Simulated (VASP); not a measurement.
## Adsorption of C2H2 on the (0 0 1) face of PtSe2

Wanted: the adsorption energy and geometry of C2H2 on the (0 0 1) face of PtSe2. The molecule starts over a hollow site, flat. The start is a cell from a database of measured crystal structures.

Calculated with VASP 6.6.1; PBEsol; plane waves and PAW (Se, Pt), in the first sound run; inputs show where later runs differ.

Report form: the programs' logs are mostly left out.

The database entry behind the starting cell has ideal inner coordinates that were not refined, so it need not match the best structure at ambient conditions.

### Step 1. The structure

The cell holds 12 atoms: 8 Se and 4 Pt. Its edges and angles: a = 7.448 Å, b = 7.448 Å, c = 20.531 Å, α = 90.0°, β = 90.0°, γ = 120.0°. It derives from PtSe2. the (0 0 1) slab of PtSe2, cut from the database cell. Vacuum lies along c.

As a file:

```
Se Pt
1.0
     7.44800    0.00000    0.00000
    -3.72400    6.45016    0.00000
     0.00000    0.00000   20.53100
Se Pt
8 4
Direct
  0.33333 0.16667 0.39209
  0.33333 0.66667 0.39209
  0.83333 0.16667 0.39209
  0.83333 0.66667 0.39209
  0.16667 0.33333 0.51537
  0.16667 0.83333 0.51537
  0.66667 0.33333 0.51537
  0.66667 0.83333 0.51537
  0.00000 0.00000 0.45373
  0.00000 0.50000 0.45373
  0.50000 0.00000 0.45373
  0.50000 0.50000 0.45373
```

### Step 2. Surface relaxation

The free atoms relax, while those held by selective dynamics keep their cut positions.

INCAR

```
SYSTEM = PtSe2
PREC = Normal
ENCUT = 400
EDIFF = 1E-05
NELM = 120
ISMEAR = 0
SIGMA = 0.05
LREAL = Auto
ALGO = Fast
GGA = PS
NBANDS = 56
LASPH = .TRUE.
LORBIT = 11
LWAVE = .FALSE.
LCHARG = .FALSE.
NCORE = 4
IBRION = 2
NSW = 40
ISIF = 2
EDIFFG = -0.03
POTIM = 0.4
MAXMIX = 40
IDIPOL = 3
LDIPOL = .TRUE.
DIPOL = 0.5 0.5 0.454
```

POSCAR

```
PtSe2
1.0
    7.4480012092      0.0000000000      0.0000000000
   -3.7240006046      6.4501582546      0.0000000000
    0.0000000000      0.0000000000     20.5310000000
Se Pt
8 4
Selective dynamics
Direct
    0.3333333300      0.1666666700      0.3920900100  F F F
    0.3333333300      0.6666666700      0.3920900100  F F F
    0.8333333300      0.1666666700      0.3920900100  F F F
    0.8333333300      0.6666666700      0.3920900100  F F F
    0.1666666700      0.3333333300      0.5153670100  T T T
    0.1666666700      0.8333333300      0.5153670100  T T T
    0.6666666700      0.3333333300      0.5153670100  T T T
    0.6666666700      0.8333333300      0.5153670100  T T T
    0.0000000000      0.0000000000      0.4537285100  T T T
    0.0000000000      0.5000000000      0.4537285100  T T T
    0.5000000000      0.0000000000      0.4537285100  T T T
    0.5000000000      0.5000000000      0.4537285100  T T T
```

KPOINTS

```
Automatic mesh
0
Gamma
3 3 1
0 0 0
```

The projector-augmented-wave data sets are Se and Pt (PBE family, release 64).

On the command line:

```
$ mpirun -np 4 vasp_std
```

The job ended after 49 s (4 MPI ranks of Intel Xeon 6975P-C (Granite Rapids), shared host; peak memory 0.8 GiB).

The gap is read on the k-mesh alone, so it is an upper bound where the band edges lie off the mesh. The PAW data sets were made with PBE, which is usual practice but a small mismatch for other functionals. The run keeps the 6 symmetry operations of its start, so it cannot find a distortion of lower symmetry.

Relaxation path:

```
step  energy less that of the first step (eV)  largest force (eV/Å)
   1                                   0.0000                0.2178
   2                                  -0.0055                0.1096
   3                                  -0.0070                0.1548
   4                                  -0.0096                0.0613
   5                                  -0.0101                0.0239
```

The atoms that moved most (Å):

```
atom     dx     dy     dz  length
 Se8  0.000  0.000  0.026   0.026
 Se7  0.000  0.000  0.026   0.026
 Se6  0.000  0.000  0.026   0.026
 Se5  0.000  0.000  0.026   0.026
Pt12  0.000  0.000  0.012   0.012
Pt11  0.000  0.000  0.012   0.012
Pt10  0.000  0.000  0.012   0.012
 Pt9  0.000  0.000  0.012   0.012
```

Final coordinates:

```xyz
12
Lattice="7.4480 0.0000 0.0000 -3.7240 6.4502 0.0000 0.0000 0.0000 20.5310" Properties=species:S:1:pos:R:3
Se    1.8620    1.0750    8.0500
Se    0.0000    4.3001    8.0500
Se    5.5860    1.0750    8.0500
Se    3.7240    4.3001    8.0500
Se    0.0000    2.1501   10.6074
Se   -1.8620    5.3751   10.6074
Se    3.7240    2.1501   10.6074
Se    1.8620    5.3751   10.6074
Pt    0.0000    0.0000    9.3274
Pt   -1.8620    3.2251    9.3274
Pt    3.7240    0.0000    9.3274
Pt    1.8620    3.2251    9.3274
```

This step gave:

| Quantity | Value |
| --- | --- |
| electronic cycles | 45 |
| electrons | 88 |
| free energy (TOTEN) | -63.1081 eV |
| Fermi energy | -2.791 eV |
| metallic | no |
| dipole moment | 0, 0, 6.30e-5 e·Å |
| gap on the k-mesh | 1.669 eV |
| least direct gap on the k-mesh | 1.796 eV |

The run ended after 5 ionic steps, 0.010 eV below its first step, once the forces on the free atoms met EDIFFG = -0.03.

### Step 3. Vacuum level and density of states

A static run writes the electrostatic potential without exchange and correlation (LVHAR), which is flat in the vacuum and gives the level to count from. The dipole correction cancels the field that unlike faces would set up across the vacuum.

INCAR

```
SYSTEM = PtSe2
PREC = Normal
ENCUT = 400
EDIFF = 1E-06
NELM = 120
ISMEAR = 0
SIGMA = 0.05
LREAL = Auto
ALGO = Fast
GGA = PS
NBANDS = 72
LASPH = .TRUE.
LORBIT = 11
LWAVE = .FALSE.
LCHARG = .TRUE.
IDIPOL = 3
LDIPOL = .TRUE.
DIPOL = 0.5 0.5 0.454
LVHAR = .TRUE.
LVACPOTAV = .TRUE.
LELF = .TRUE.
NEDOS = 1500
```

POSCAR

```
PtSe2
1.0
    7.4480012092      0.0000000000      0.0000000000
   -3.7240006046      6.4501582546      0.0000000000
    0.0000000000      0.0000000000     20.5310000000
Se Pt
8 4
Direct
    0.3333333300      0.1666666700      0.3920900100
    0.3333333300      0.6666666700      0.3920900100
    0.8333333300      0.1666666700      0.3920900100
    0.8333333300      0.6666666700      0.3920900100
    0.1666666700      0.3333333300      0.5166539441
    0.1666666700      0.8333333300      0.5166539441
    0.6666666700      0.3333333300      0.5166539441
    0.6666666700      0.8333333300      0.5166539441
    0.0000000000      0.0000000000      0.4543073972
    0.0000000000      0.5000000000      0.4543073972
    0.5000000000      0.0000000000      0.4543073972
    0.5000000000      0.5000000000      0.4543073972
```

KPOINTS is that of step 2.

On the command line:

```
$ mpirun -np 4 vasp_std
```

Wall time 37 s (4 MPI ranks); peak memory 0.85 GiB.

Numbers from this step:

```yaml
electronic_cycles: 25
fermi_energy: -2.793 eV
dipole_moment: 0, 0, -2.07e-4 e·Å
vacuum_levels: 2.731, 2.732 eV
ionisation_potentials_of_the_upper_and_lower_face: 5.752, 5.753 eV
electron_affinities_of_the_upper_and_lower_face: 4.083, 4.084 eV
```

The density of states has structure finer than the step of the table below, so its rows give means over 0.5 eV, whole bins alone (the curve runs from -12.0 to 9.28 eV). Peaks (eV: height): total -2.33: 55.3, 1.87: 51.8, 7.22: 40.8, 7.71: 44.9; Se s -4.64: 0.918, -3.57: 0.783, 1.87: 1.29, 7.22: 0.891; Se p -1.43: 11.6, -0.11: 13.4, 1.87: 16.3, 2.69: 9.51; Se d 5.66: 1.61, 7.22: 2.09, 7.71: 2.11, 8.21: 2.42; Pt s -5.79: 4.38, -2.33: 2.92, 5.66: 4.49, 6.23: 2.83.

Means over bins of 0.083 eV. Table of density of states by energy, zero at the valence-band top; means over each step; values in states/eV/cell:

```
energy (eV)   total    Se s    Se p     Se d     Pt s     Pt p    Pt d
       -7.0       0       0       0        0        0        0       0
       -6.5   0.776  0.0109   0.198  0.00492    0.148        0   0.149
       -6.0    4.66  0.0834    1.22   0.0321    0.870   0.0239   0.913
       -5.5    7.91   0.129    1.91   0.0715    0.822   0.0884    2.74
       -5.0    22.1   0.230    4.97    0.185    0.242    0.405    11.4
       -4.5    10.2   0.324    2.53   0.0817    0.732    0.214    3.73
       -4.0    8.62   0.107    1.98   0.0544    0.199    0.350    3.49
       -3.5    18.1   0.401    3.58    0.143    0.236    0.491    9.43
       -3.0    6.20  5.7e-5   0.495   0.0584   1.3e-4   0.0855    4.73
       -2.5    13.8   0.134   0.723    0.115    0.610   0.0986    10.6
       -2.0    12.0   0.263    2.83   0.0732    0.559    0.618    4.99
       -1.5    9.34   0.143    3.09   0.0415   0.0282    0.628    2.82
       -1.0    8.76  0.0609    2.89   0.0380   0.0495    0.705    3.02
       -0.5    10.8  0.0555    3.94   0.0299   0.0208    0.653    3.19
        0.0    10.6  0.0123    5.34   0.0281  0.00110    0.626    1.38
        0.5       0       0       0        0        0        0       0
        1.0       0       0       0        0        0        0       0
        1.5    4.13   0.149    1.18   0.0735  0.00423   0.0708    1.33
        2.0    14.4   0.367    4.52    0.237   0.0233   0.0765    4.61
        2.5    10.1   0.161    3.96    0.111  0.00608   0.0191    3.30
        3.0    3.31       0    1.45   0.0514        0  0.00502    1.03
        3.5  7.4e-4       0  3.3e-4   1.0e-5        0        0  2.4e-4
        4.0       0       0       0        0        0        0       0
        4.5    1.21  0.0844  0.0654   0.0614    0.222        0  0.0638
        5.0    3.53   0.104   0.219    0.303    0.634    0.197   0.108
        5.5    9.36   0.281   0.947    0.476     1.35    0.162   0.177
        6.0    7.33   0.190   0.503    0.459    0.562    0.495  0.0997
        6.5    13.6   0.345    1.00    0.467     1.02    0.338   0.281
        7.0    13.1   0.270   0.711    0.554    0.347    0.464   0.197
        7.5    13.2   0.263   0.516    0.496   0.0879    0.567   0.117
        8.0    14.1   0.192   0.732    0.867   0.0517    0.986   0.257
        8.5    4.51  0.0345   0.205    0.348   0.0183    0.337   0.137
        9.0       0       0       0        0        0        0       0
```

Zero at the Fermi level. Table of planar average of the electrostatic potential by height:

height (Å), planar average of the electrostatic potential (eV) and a bar from the least value:
```
      0.0        5.5 ##############################
      0.5        5.5 ##############################
      1.0        5.5 ##############################
      1.5        5.5 ##############################
      2.0        5.5 ##############################
      2.5        5.5 ##############################
      3.0        5.5 ##############################
      3.5        5.5 ##############################
      4.0        5.5 ##############################
      4.5        5.5 ##############################
      5.0        5.5 ##############################
      5.5        5.5 ##############################
      6.0        5.4 ##############################
      6.5        5.1 #############################
      7.0        3.6 ##########################
      7.5       -2.9 ###############
      8.0       -7.2 #######
      8.5       -8.8 ####
      9.0      -10.1 #
      9.5      -10.9 
     10.0       -9.0 ###
     10.5       -7.6 ######
     11.0       -5.1 ###########
     11.5        2.5 ########################
     12.0        4.8 #############################
     12.5        5.4 ##############################
     13.0        5.5 ##############################
     13.5        5.5 ##############################
     14.0        5.5 ##############################
     14.5        5.5 ##############################
     15.0        5.5 ##############################
     15.5        5.5 ##############################
     16.0        5.5 ##############################
     16.5        5.5 ##############################
     17.0        5.5 ##############################
     17.5        5.5 ##############################
     18.0        5.5 ##############################
     18.5        5.5 ##############################
     19.0        5.5 ##############################
     19.5        5.5 ##############################
     20.0        5.5 ##############################
```

Density of states in the PAW spheres, an atom over height of the layer and energy from the Fermi level.

Ten even steps from '_' (0.00 states/eV) to '@' (3.31 states/eV), each cell a mean:
```
______
______
::..::
..--..
..--..
..--..
__..__
..@@..
__++__
__--__
__==__
..%%..
__--__
__::__
::%%::
..**..
__..__
__..__
______
______
______
______
```
Columns: height of the layer (Å) from 8 to 10.6; rows upwards: energy from the Fermi level (eV) from -7.9 to 0.5.

Electrostatic potential energy in the ca plane at fractional y = 0.000, with atoms of Pt within 0.2 Å of it. With pseudopotentials it is smooth inside the atoms' cores, unlike the true potential.

Values in eV, 11 rows by 16 columns, each cell a mean:
```
  3   3   3   3   3   3   2  -3 -36 -27   0   2   3   3   3   3
  3   3   3   3   3   3   1  -2  -9  -7  -1   2   3   3   3   3
  3   3   3   3   3   3   1  -5  -2  -3  -4   2   3   3   3   3
  3   3   3   3   3   3   1  -3  -5  -4  -2   2   3   3   3   3
  3   3   3   3   3   3   2  -2 -33 -24   0   2   3   3   3   3
  3   3   3   3   3   3   2  -4 -39 -32   0   2   3   3   3   3
  3   3   3   3   3   3   2  -1 -24 -17   0   2   3   3   3   3
  3   3   3   3   3   3   1  -4  -2  -3  -3   2   3   3   3   3
  3   3   3   3   3   3   1  -4  -2  -3  -3   2   3   3   3   3
  3   3   3   3   3   3   2  -1 -18 -12   0   2   3   3   3   3
  3   3   3   3   3   3   2  -4 -38 -31   0   2   3   3   3   3
```
Columns run along c (16.0 Å, from fractional 0.03 to 0.81 of the cell; values clipped at the 3rd and 97th percentile), rows up along a (7.4 Å). Atoms in or near the plane, at fractional coordinates: Pt at (0.45, 0.00), Pt at (0.45, 0.50).

Valence density in the ca plane at fractional y = 0.000, with atoms of Pt within 0.2 Å of it. It is the smooth field of the valence electrons, not physical close to the nuclei.

Ten steps, logarithmic in the rise over the least value, from '0' (0.0 e/Å³) to '9' (3.4 e/Å³), each cell a mean:
```
00000000000000000012468999753210000000000000
00000000000000000012357887643210000000000000
00000000000000000123445666544321000000000000
00000000000000000134454444554321000000000000
00000000000000001234554444455431000000000000
00000000000000001234554444454431000000000000
00000000000000000123455555544321000000000000
00000000000000000123456777643210000000000000
00000000000000000012357898753210000000000000
00000000000000000012468999853210000000000000
00000000000000000012468999753210000000000000
00000000000000000012357887643210000000000000
00000000000000000123445666544321000000000000
00000000000000000134454444554321000000000000
00000000000000001234554444455431000000000000
00000000000000001234554444454431000000000000
00000000000000000123455555544321000000000000
00000000000000000123456777643210000000000000
00000000000000000012357898753210000000000000
00000000000000000012468999853210000000000000
```
Columns run along c (16.0 Å, from fractional 0.03 to 0.81 of the cell), rows up along a (7.4 Å). Atoms in or near the plane, at fractional coordinates: Pt at (0.45, 0.00), Pt at (0.45, 0.50).

ELF in the ca plane at fractional y = 0.000, with atoms of Pt within 0.2 Å of it. It is the smooth field of the valence electrons, not physical close to the nuclei.

Ten even steps from '0' (0.00) to '9' (0.71), each cell a mean:
```
00000000000003000001352001542100000000000000
00000000000100000012344223443210000000000000
00000000000000001345654444565532100000000000
00000000000000013688885334788875210020000000
00000000000100135899985324799996410000000000
00000000000000124799985324799986310000000000
00000000000000012467775444677653100010000000
00000000000000000123444444444321000000000000
00000000000000000012343102442100000000000000
00000000000000000001352000542100000000000000
00000000000003000001352001542100000000000000
00000000000100000012344223443210000000000000
00000000000000001345654444565532100000000000
00000000000000013688885334788875210020000000
00000000000100135899985324799996410000000000
00000000000000124799985324799986310000000000
00000000000000012467775444677653100010000000
00000000000000000123444444444321000000000000
00000000000000000012343102442100000000000000
00000000000000000001352000542100000000000000
```
Columns run along c (16.0 Å, from fractional 0.03 to 0.81 of the cell), rows up along a (7.4 Å). Atoms in or near the plane, at fractional coordinates: Pt at (0.45, 0.00), Pt at (0.45, 0.50).

The map of layer states is cut here 0.5 eV above the Fermi level, so it leaves out the states above that.

The vacuum level lies 5.75 eV above the highest filled level at the upper face; both faces agree, as the slab has next to no dipole.

The program found no field-free point at its default tolerance, but its printed level agrees with the flat part of the planar average.

### Step 4. The free molecule

This step: PBEsol; plane waves and PAW (C, H) (VASP 6.6.1).

System of this step: HC (C2H2). The cell holds 4 atoms: 2 C and 2 H. Cell: a = 14.000 Å, b = 14.500 Å, c = 12.000 Å, α = 90.0°, β = 90.0°, γ = 90.0°. Vacuum lies along a, b and c.

The adsorption energy needs the molecule on its own, relaxed in a large box with the same cutoff and functional.

INCAR

```
SYSTEM = HC
PREC = Normal
ENCUT = 400
EDIFF = 1E-05
NELM = 120
ISMEAR = 0
SIGMA = 0.01
LREAL = Auto
ALGO = Fast
GGA = PS
NBANDS = 11
LORBIT = 11
LWAVE = .FALSE.
LCHARG = .FALSE.
NCORE = 4
LASPH = .TRUE.
IBRION = 2
NSW = 40
ISIF = 2
EDIFFG = -0.03
POTIM = 0.4
MAXMIX = 40
ISYM = 0
```

POSCAR

```
HC
1.0
   14.0000000000      0.0000000000      0.0000000000
    0.0000000000     14.5000000000      0.0000000000
    0.0000000000      0.0000000000     12.0000000000
C H
2 2
Direct
    0.4688313900      0.5286680300      0.5000000000
    0.5311686100      0.4713319700      0.5000000000
    0.4140893400      0.5790151500      0.5000000000
    0.5859106600      0.4209848500      0.5000000000
```

KPOINTS

```
Automatic mesh
0
Gamma
1 1 1
0 0 0
```

PAW data sets: C and H (PBE family, release 64).

On the command line:

```
$ mpirun -np 4 vasp_gam
```

Wall time 26 s (4 MPI ranks); peak memory 1.1 GiB.

Relaxation path:

```
step  energy less that of the first step (eV)  largest force (eV/Å)
   1                                   0.0000                0.6363
   2                                   0.0938                5.2814
   3                                  -0.0040                0.4747
   4                                  -0.0070                0.3658
   5                                  -0.0103                0.0312
   6                                  -0.0103                0.0162
```

The atoms that moved most (Å):

```
atom      dx      dy     dz  length
  H3  -0.012   0.012  0.000   0.017
  H4   0.012  -0.012  0.000   0.017
```

Final coordinates:

```xyz
4
Lattice="14.0000 0.0000 0.0000 0.0000 14.5000 0.0000 0.0000 0.0000 12.0000" Properties=species:S:1:pos:R:3
C     6.5630    7.6663    6.0000
C     7.4370    6.8337    6.0000
H     5.7851    8.4073    6.0000
H     8.2149    6.0927    6.0000
```

This step gave:

| Quantity | Value |
| --- | --- |
| electronic cycles | 54 |
| electrons | 10 |
| free energy (TOTEN) | -23.24 eV |
| gap between the highest filled and lowest empty level | 6.753 eV |

The run ended after 6 ionic steps, 0.010 eV below its first step, once the forces on the free atoms met EDIFFG = -0.03.

Energy at zero smearing: -23.24135 eV.

[end of part 1 of 3]

[Lines on the potential files, build, host, timing and source positions are cut from VASP's logs without a mark.]

[Logs are printed without paths, hosts, clocks, repeated set-up lines and the standing remarks that a program may print on its own settings, such as how far it seeks lower states.]

[Hosts, paths, dates, database ids (printed as entryN), source tags and the programs' standing remarks are cut or masked in the printed files.]

[Runs that stopped without an error message from VASP are left out.]

[In band tables of VASP the shares of atoms and orbitals are scaled to a sum of 1 inside the atoms' spheres.]
